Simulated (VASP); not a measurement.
Wanted: the native input for a VASP 6.6.1 run.

* Task: single point
* Functional: r2SCAN
* Potentials or basis: VASP PAW PBE potentials, release 64 (H, Al, Sr_sv)
* Cutoff: 520 eV
* k mesh: 5 × 5 × 4
* Occupations: tetrahedron
* Spin: no spin polarisation
* Dipole correction: no
* Further INCAR settings: ALGO = Normal; EDIFF = 1e-07; NBANDS = 17

Crystal: SrAl2H2.

```xyz
5
Lattice="2.2653 3.9237 0.0000 -2.2653 3.9237 0.0000 0.0000 0.0000 4.7467" Properties=species:S:1:pos:R:3 pbc="T T T"
H     0.0000    2.6158    0.4817
H     0.0000    5.2316    4.2650
Al    0.0000    2.6158    2.1791
Al    0.0000    5.2316    2.5676
Sr    0.0000    0.0000    0.0000
```

These files were run (other wordings do the same):

POSCAR

```
SrAl2H2
1.0
    2.2653440068      3.9236909164      0.0000000000
   -2.2653440068      3.9236909164      0.0000000000
    0.0000000000      0.0000000000      4.7467469395
H Al Sr
2 2 1
Direct
    0.3333333333      0.3333333333      0.1014853335
    0.6666666667      0.6666666667      0.8985146665
    0.3333333333      0.3333333333      0.4590723544
    0.6666666667      0.6666666667      0.5409276456
    0.0000000000      0.0000000000      0.0000000000
```

INCAR.step1

```
SYSTEM = SrAl2H2
PREC = Accurate
ENCUT = 520
ISMEAR = -5
SIGMA = 0.1
LREAL = .False.
LASPH = .True.
NELM = 80
NBANDS = 17
GGA = PE
ALGO = Normal
EDIFF = 1E-4
LWAVE = .True.
LCHARG = .False.
```

INCAR.step2

```
SYSTEM = SrAl2H2
PREC = Accurate
ENCUT = 520
EDIFF = 1E-7
ISMEAR = -5
SIGMA = 0.1
LREAL = .False.
LASPH = .True.
NELM = 80
ALGO = Normal
ISIF = 2
LWAVE = .False.
LCHARG = .False.
METAGGA = R2SCAN
LMIXTAU = .True.
NBANDS = 17
ISTART = 1
```

KPOINTS

```
Automatic mesh
0
Gamma
  5 5 4
  0 0 0
```

Potentials or basis: VASP PAW PBE potentials, release 64 (H, Al, Sr_sv).

Launch:

```sh
$ cat potpaw_PBE.64/H/POTCAR potpaw_PBE.64/Al/POTCAR potpaw_PBE.64/Sr_sv/POTCAR > POTCAR
$ cp INCAR.step1 INCAR
$ mpirun -np 1 vasp_std > vasp.out
$ cp INCAR.step2 INCAR
$ mpirun -np 1 vasp_std > vasp.out
```

Results of the run:

- Pressure: -0.1 GPa
- Largest force: 0.009 eV/Å
- Band gap on the k mesh: zero (bands 9 and 10 overlap by 0.30 eV)

Caveat: the PAW data sets were made with another functional, which shifts forces and pressure a little; tetrahedron occupations give inexact forces and stress in metals.

It took 47 s on 1 thread of Intel(R) Xeon(R) 6975P-C (Granite Rapids) (shared host), peak memory 0.22 GiB.
